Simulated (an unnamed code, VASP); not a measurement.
## Cross-check of Al2O3 (liquid Al2O3 at 2363 K) between VASP and the unnamed code

Wanted: the spread between two codes on one cell, functional and k mesh. The cell is taken from a series of runs on this material, whose earlier steps may have relaxed, scaled, displaced or heated it; both programs get it as it stands.

Method: plane waves, with VASP 6.6.1 beside it; PBE, in the unnamed code.

## (1) The starting structure

The cell holds 220 atoms: 88 Al and 132 O. Cell: a = 13.644 Å, b = 13.644 Å, c = 13.644 Å, α = 90.0°, β = 90.0°, γ = 90.0°. As first built, before any earlier steps moved the atoms or strained the cell (in the runner's words): 220 atoms (88 Al, 132 O) placed at random at 2.93 g/cm^3, melted at 4500 K for 20 ps at fixed volume with the Morse and Coulomb pair potential with partial charges (Pedone, Malavasi, Menziani, Cormack and Segre, J. Phys. Chem. B 110, 11780 (2006)). Snapshot at the end of a hold of 20 ps at 2363 K and fixed volume.

## (2) VASP: single point, PBE

A single point takes one fixed geometry, so differences don't come from the geometry; what else differs is listed under the comparison.

Lines of VASP's logs that name or quote its potential files are left out.

The input, INCAR:

```
SYSTEM = Al2O3
PREC = Accurate
ENCUT = 600
EDIFF = 1E-06
NELM = 120
ISMEAR = 0
SIGMA = 0.025
LREAL = Auto
ALGO = Normal
GGA = PE
NBANDS = 682
LORBIT = 11
LWAVE = .FALSE.
LCHARG = .FALSE.
ISIF = 2
LASPH = .TRUE.
GGA_COMPAT = .FALSE.
EFERMI = MIDGAP
```

The input, POSCAR:

```
Al2O3
1.0
   13.6438000000      0.0000000000      0.0000000000
    0.0000000000     13.6438000000      0.0000000000
    0.0000000000      0.0000000000     13.6438000000
Al O
88 132
Direct
    0.0794800000      0.3076400000      0.1014700000
    0.6674300000      0.2908400000      0.2372700000
    0.7563200000      0.0718200000      0.3350300000
    0.2051900000      0.3251600000      0.3383700000
    0.6237000000      0.9528300000      0.5032100000
    0.7185000000      0.9652600000      0.9357300000
    0.7205100000      0.3713400000      0.0401700000
    0.0939500000      0.2816200000      0.4863500000
    0.7745500000      0.2278400000      0.8840400000
    0.4150500000      0.4832700000      0.9416300000
    0.0157800000      0.7862200000      0.8039900000
    0.5017000000      0.3048000000      0.3566200000
    0.8781700000      0.2230300000      0.3850100000
    0.6112900000      0.1317300000      0.9886300000
    0.5164700000      0.7198000000      0.1862200000
    0.5559900000      0.7448900000      0.4063000000
    0.4787900000      0.5323300000      0.4873400000
    0.1156700000      0.9152100000      0.1268900000
    0.9521500000      0.1206500000      0.5475000000
    0.9902300000      0.4138700000      0.3187300000
    0.3840800000      0.1780700000      0.9290900000
    0.6835800000      0.6363400000      0.7629100000
    0.4730900000      0.1000600000      0.5172100000
    0.8017200000      0.5435400000      0.9440800000
    0.8972600000      0.9363800000      0.7842700000
    0.1245600000      0.0408300000      0.5989500000
    0.5515400000      0.6509200000      0.9663200000
    0.7947200000      0.0840900000      0.1082800000
    0.0690500000      0.6121100000      0.6890300000
    0.7553200000      0.6330600000      0.3849000000
[... 184 atom lines left out ...]
    0.4608200000      0.3535400000      0.9415000000
    0.6695800000      0.1318400000      0.1128400000
    0.9951200000      0.9736800000      0.1448700000
    0.1909000000      0.6079000000      0.1509800000
    0.0624000000      0.7136800000      0.3401900000
    0.2702800000      0.2550900000      0.9713900000
```

The input, KPOINTS:

```
Automatic mesh
0
Gamma
1 1 1
0 0 0
```

Potentials, in the order of the species: Al and O (PBE family, release 64).

Command:

```console
export OMP_NUM_THREADS=3
mpirun -np 1 vasp_gam
```

Numbers of over 12 decimals in the logs are rounded to 6 here.

The log of the run:

```text
[banner, memory and clock lines left out]
running    1 mpi-ranks, on    1 nodes
[...]
Offloading initialized ...    1 GPUs detected
[...]
LDA part: xc-table for (Slater+PW92), standard interpolation
 POSCAR, INCAR and KPOINTS ok, starting setup
[...]
entering main loop
       N       E                     dE             d eps       ncg     rms          rms(c)
DAV:   1     0.984422887174E+04    0.98442E+04   -0.66251E+05  1364   0.170E+03
DAV:   2    -0.884580426440E+03   -0.10729E+05   -0.10325E+05  1686   0.379E+02
DAV:   3    -0.181552541090E+04   -0.93094E+03   -0.92352E+03  1608   0.116E+02
DAV:   4    -0.183502961979E+04   -0.19504E+02   -0.19411E+02  1600   0.183E+01
[...]
DAV:  17    -0.160194637788E+04    0.71111E-05   -0.98385E-05  1632   0.172E-02    0.200E-02
DAV:  18    -0.160194637636E+04    0.15165E-05   -0.54663E-05  1560   0.116E-02    0.102E-02
DAV:  19    -0.160194637624E+04    0.12381E-06   -0.95634E-06  1528   0.563E-03
   1 F= -.16019464E+04 E0= -.16019464E+04  d E =0.000000E+00
```

OUTCAR, selected parts (step 2):

```text
  FREE ENERGIE OF THE ION-ELECTRON SYSTEM (eV)
  ---------------------------------------------------
  free  energy   TOTEN  =     -1601.9463762363 eV

  energy  without entropy=    -1601.9463762363  energy(sigma->0) =    -1601.94637624

[... 1 further part left out ...]
```

The run ends at a pressure of -1.76 GPa, with forces up to 0.053 eV/Å.

## (3) the unnamed code: single point, PBE

The unnamed code runs on its default PAW (the set named soft_2) files.

The same cell, functional, mesh and smearing now go to the unnamed code, which takes its cutoff from its data sets.

The input, input.yaml:

```yaml
crystal:
  lattice:
    - [13.6438, 0.0, 0.0]
    - [0.0, 13.6438, 0.0]
    - [0.0, 0.0, 13.6438]
  atoms:
    - { symbol: Al, position: [0.07948, 0.30764, 0.10147] }
    - { symbol: Al, position: [0.66743, 0.29084, 0.23727] }
    - { symbol: Al, position: [0.75632, 0.07182, 0.33503] }
    - { symbol: Al, position: [0.20519, 0.32516, 0.33837] }
    - { symbol: Al, position: [0.6237, 0.95283, 0.50321] }
    - { symbol: Al, position: [0.7185, 0.96526, 0.93573] }
    - { symbol: Al, position: [0.72051, 0.37134, 0.04017] }
    - { symbol: Al, position: [0.09395, 0.28162, 0.48635] }
    - { symbol: Al, position: [0.77455, 0.22784, 0.88404] }
    - { symbol: Al, position: [0.41505, 0.48327, 0.94163] }
    - { symbol: Al, position: [0.01578, 0.78622, 0.80399] }
    - { symbol: Al, position: [0.5017, 0.3048, 0.35662] }
    - { symbol: Al, position: [0.87817, 0.22303, 0.38501] }
    - { symbol: Al, position: [0.61129, 0.13173, 0.98863] }
    - { symbol: Al, position: [0.51647, 0.7198, 0.18622] }
    - { symbol: Al, position: [0.55599, 0.74489, 0.4063] }
    - { symbol: Al, position: [0.47879, 0.53233, 0.48734] }
    - { symbol: Al, position: [0.11567, 0.91521, 0.12689] }
    - { symbol: Al, position: [0.95215, 0.12065, 0.5475] }
    - { symbol: Al, position: [0.99023, 0.41387, 0.31873] }
    - { symbol: Al, position: [0.38408, 0.17807, 0.92909] }
    - { symbol: Al, position: [0.68358, 0.63634, 0.76291] }
    - { symbol: Al, position: [0.47309, 0.10006, 0.51721] }
    - { symbol: Al, position: [0.80172, 0.54354, 0.94408] }
    - { symbol: Al, position: [0.89726, 0.93638, 0.78427] }
    - { symbol: Al, position: [0.12456, 0.04083, 0.59895] }
    - { symbol: Al, position: [0.55154, 0.65092, 0.96632] }
    - { symbol: Al, position: [0.79472, 0.08409, 0.10828] }
    - { symbol: Al, position: [0.06905, 0.61211, 0.68903] }
    - { symbol: Al, position: [0.75532, 0.63306, 0.3849] }
[... 184 atom lines left out ...]
    - { symbol: O, position: [0.46082, 0.35354, 0.9415] }
    - { symbol: O, position: [0.66958, 0.13184, 0.11284] }
    - { symbol: O, position: [0.99512, 0.97368, 0.14487] }
    - { symbol: O, position: [0.1909, 0.6079, 0.15098] }
    - { symbol: O, position: [0.0624, 0.71368, 0.34019] }
    - { symbol: O, position: [0.27028, 0.25509, 0.97139] }
kpoints:
  mp_grid: { grid: [1, 1, 1] }
hamiltonian:
  xc: pbe
scf:
  occupations: { method: gaussian, width: 0.025 }
output:
  forces: true
  stress: true
  populations: intrinsic
  dos:
    method: { smearing: { sigma: 0.08 } }
    de: 0.1
    projected: { site_lists: { Al: [Al], O: [O] } }
  eigenvalues: true
  write_density: true
  write_potential: true
  volumetric_format: npy
```

Command:

```console
dft run input.yaml --threads 4 --pin off --max-ram 8192MiB --backend cpu --events-out ev --progress --plain --runs-dir out
```

The log of the run:

```text
Engine: dft, x86_64-unknown-linux-gnu
Pseudopotentials: kind: paw
Pseudopotential: Al, paw, valence charge 3, recommended cutoff 420 eV (normal), Al.paw
Pseudopotential: O, paw, valence charge 6, recommended cutoff 420 eV (normal), O.paw
Functional definition: PBE
  parameter kappa = 0.804
  parameter beta = 0.066725
  exchange = pbe_x(kappa = kappa, mu = beta*pi^2/3)
  correlation = pbe_c(beta = beta)
Crystal: 220 atoms, lattice volume = 2539.838 Å³
Basis set: ecut = 420 eV, 49509 PW (Γ), exchange–correlation on 192×192×192 points (8 copies of the dense FFT grid, shifted against one another)
Bands: 748, of which v1, the nominal top of the filled ones, is band 528 counted from 1 (527 counted from 0)
Symmetry: 1 space group operations
Space group: P1 (ITA 1), of the structure as read, at distance tolerance 1.4e-4 Å
k-points: 1
Non-local potential: Al, projectors of the file, l = 0: 2, l = 1: 2, l = 2: 1
Non-local potential: O, projectors of the file, l = 0: 2, l = 1: 2, l = 2: 1
PAW form: soft (Blöchl's): semilocal exchange-correlation on the pseudo side does not see the compensation charge
PAW one-centre angular grid: Al, 110 points (default); XC on 64 Gauss nodes
PAW one-centre angular grid: O, 110 points (default); XC on 64 Gauss nodes
Initial density: superposition of atomic densities (neutral atoms: chi_scale 0, normalization atom), corrected by the library's trained network
Initial wavefunctions: pseudopotential atomic-orbital guess
Functional: x = pbe(κ = 0.804, μ = 0.219515), c = pbe(β = 0.066725)
SCF iter   1: F=—  HF=-122487.305258 eV  |F-HF|=—  |Δ(HF+E_count)|=         —  Δρ=2.57e-3  dr2=2.96e-1  ethr=1.77e-3  ⟨swp⟩=6.0  Hψ=3332  notcnv=0  defer=97
preconditioner: auto → Resta (q_TF=auto, 2.357 Å⁻¹)  ε∞=3.5  [insulator: Δε(μ)=3.062 eV  Ē_g=15.289 eV  σ=0.025 eV  W_gap=1.00  n_scr=586 (ndim 8)  ℏωp=23.9 eV  f_vac=0.070  D(μ)=0.00/eV (n_scr^D=0)  ε∞_Penn≈3.5]
SCF iter   2: F=—  HF=-122487.270233 eV  |F-HF|=—  |Δ(HF+E_count)|=   3.50e-2  Δρ=1.41e-3  dr2=7.31e-2  ethr=2.80e-5  ⟨swp⟩=2.0  Hψ=1395  notcnv=0  defer=212
SCF iter   3: F=—  HF=-122487.270899 eV  |F-HF|=—  |Δ(HF+E_count)|=   6.67e-4  Δρ=6.71e-4  dr2=1.89e-2  ethr=6.92e-6  ⟨swp⟩=2.0  Hψ=943  notcnv=0  defer=212
SCF iter   4: F=—  HF=-122487.268901 eV  |F-HF|=—  |Δ(HF+E_count)|=   2.00e-3  Δρ=2.05e-4  dr2=1.27e-3  ethr=1.79e-6  ⟨swp⟩=2.0  Hψ=976  notcnv=0  defer=212
SCF iter   5: F=—  HF=-122487.269212 eV  |F-HF|=—  |Δ(HF+E_count)|=   3.11e-4  Δρ=1.48e-4  dr2=4.56e-4  ethr=1.20e-7  ⟨swp⟩=2.0  Hψ=981  notcnv=0  defer=212
SCF iter   6: F=—  HF=-122487.269156 eV  |F-HF|=—  |Δ(HF+E_count)|=   5.66e-5  Δρ=3.46e-5  dr2=3.44e-5  ethr=4.32e-8  ⟨swp⟩=2.0  Hψ=1061  notcnv=0  defer=212
SCF iter   7: F=—  HF=-122487.268670 eV  |F-HF|=—  |Δ(HF+E_count)|=   4.86e-4  Δρ=1.44e-5  dr2=5.53e-6  ethr=3.26e-9  ⟨swp⟩=2.0  Hψ=1276  notcnv=0  defer=212
SCF iter   8: F=—  HF=-122487.268674 eV  |F-HF|=—  |Δ(HF+E_count)|=   3.67e-6  Δρ=1.12e-5  dr2=2.63e-6  ethr=5.24e-10  ⟨swp⟩=2.0  Hψ=1064  notcnv=0  defer=212
SCF iter   9: F=—  HF=-122487.268674 eV  |F-HF|=—  |Δ(HF+E_count)|=   2.57e-8  Δρ=2.30e-6  dr2=1.29e-7  ethr=2.49e-10  ⟨swp⟩=2.0  Hψ=971  notcnv=0  defer=212
SCF iter  10: F=-122487.268674 eV  HF=-122487.268674 eV  |F-HF|=9.31e-10  |Δ(HF+E_count)|=   7.15e-8  Δρ=1.22e-6  dr2=3.49e-8  ethr=9.47e-12  ⟨swp⟩=20.0  Hψ=6647  notcnv=0
SCF 1 converged in 10 iterations: F = -122487.268674 eV  dr2 = 3.49e-8
  greatest PAW one-centre occupation: 0.864 electrons in one spin orbital (limit 2), on the O atom at site 115 (counted from 0), in its partial waves of l = 0
SCF converged after 10 iterations
Free energy (F): -122487.268674 eV
Harris-Foulkes:  -122487.268674 eV  (|F-HF|=9.31e-10)
Internal energy: -122487.268674 eV  (E = F + TS)
E sigma→0 (E₀):  -122487.268674 eV
Fermi energy:    6.320673 eV
--- Per-component energies (eV) ---
  E_band       = -2124.691495
  E_kinetic    = 25693.774155
  E_local      = -63111.128863  (includes V_loc(G=0)·N_el)
  E_nonlocal   = 7155.751009
  E_hartree    = 24207.457968
  E_xc         = -13377.538613
  E_vxc        = -15163.342813  (∫ρ·V_xc dr)
  E_paw        = -62063.254723  (= ΣΔE_a)
  E_vpaw       = -5114.988844  (= ΣTr[D̂ρ^β])
  E_aug_tail   = 0.331062  (compensation charges beyond the density's cutoff)
  E_ewald      = -40992.660668
  E_smearing   = -0.000000  (= −TS)
  E_closure    = 0.000000  (closes the sum)
  Σ components = -122487.268674   (vs F -122487.268674, Δ=0.00e0)
--- Forces (eV/Å), atoms counted from 1 ---
  atom   1  Al    -0.00360509     0.00517921    -0.00498003
  atom   2  Al     0.00599636     0.01156243    -0.01705981
  atom   3  Al     0.00942402    -0.00031397    -0.00281422
  atom   4  Al    -0.00690066     0.00312542     0.00106018
  atom   5  Al    -0.00526997    -0.00828448     0.01975453
  atom   6  Al     0.01140485    -0.01612965    -0.00826848
[...]
--- intrinsic populations: 220 sites ---
  site symbol       q [e]
     0     Al      1.6531
     1     Al      1.6826
     2     Al      1.6890
     3     Al      1.6812
     4     Al      1.6827
     5     Al      1.6910
     6     Al      1.6756
     7     Al      1.6093
     8     Al      1.7076
     9     Al      1.6765
    10     Al      1.6584
    11     Al      1.6583
    12     Al      1.6601
    13     Al      1.7100
    14     Al      1.6832
    15     Al      1.6910
    16     Al      1.6624
    17     Al      1.6406
    18     Al      1.7473
    19     Al      1.6517
    20     Al      1.6965
    21     Al      1.6058
    22     Al      1.6808
    23     Al      1.6749
[...]
212      O      6.9063
   213      O      6.8820
   214      O      6.8779
   215      O      6.8703
   216      O      6.8543
   217      O      6.9093
   218      O      6.9086
   219      O      6.8765
  spilling = -0.000000 (of n_electrons = 1056.000000)
```

Elapsed: 29 s, on 4 threads of AMD EPYC 9R45 (Zen 5), shared host; peak memory 4.5 GiB.

The column dr2 measures how far the density is from self-consistency, as an energy; F and HF (Harris–Foulkes) agree once it is small.

## (4) Comparison

Known differences besides the potentials themselves: the cutoff is 420 eV in the unnamed code and 600 eV in VASP (PREC = Accurate, projectors in real space). Total energies have different zeros and are not compared.

Compared:

```csv
quantity,unnamed code,VASP,difference
pressure (GPa),-1.45,-1.76,+0.31
gap on the k mesh (eV),3.087,3.072,+0.015
```

The largest component of a force difference here is 44 meV/Å. A gap on the mesh is an upper bound, since the band edges may lie between its points.

## (5) Summary of results

| Item | Value |
| --- | --- |
| difference in gap on the k mesh (single point, PBE) | 0.015 eV |
| r.m.s. force difference (single point, PBE) | 9.2 meV/Å |

What this shows: The r.m.s. force difference is 9.2 meV/Å (single point, PBE), within the 12 meV/Å picked in this series as the mark of a large difference. Such differences can come from data sets, numerical settings and the points named under the comparisons, not from the functional's error against experiment.

[Lines on the potential files, build, host, timing and source positions are cut from VASP's logs without a mark.]

[Logs are printed without paths, hosts, clocks, repeated set-up lines and the standing remarks that a program may print on its own settings, such as how far it seeks lower states.]

[Hosts, paths, dates, database ids (printed as entryN), source tags and the programs' standing remarks are cut or masked in the printed files.]

[VASP runs that did not converge can be left out without a line of their own.]
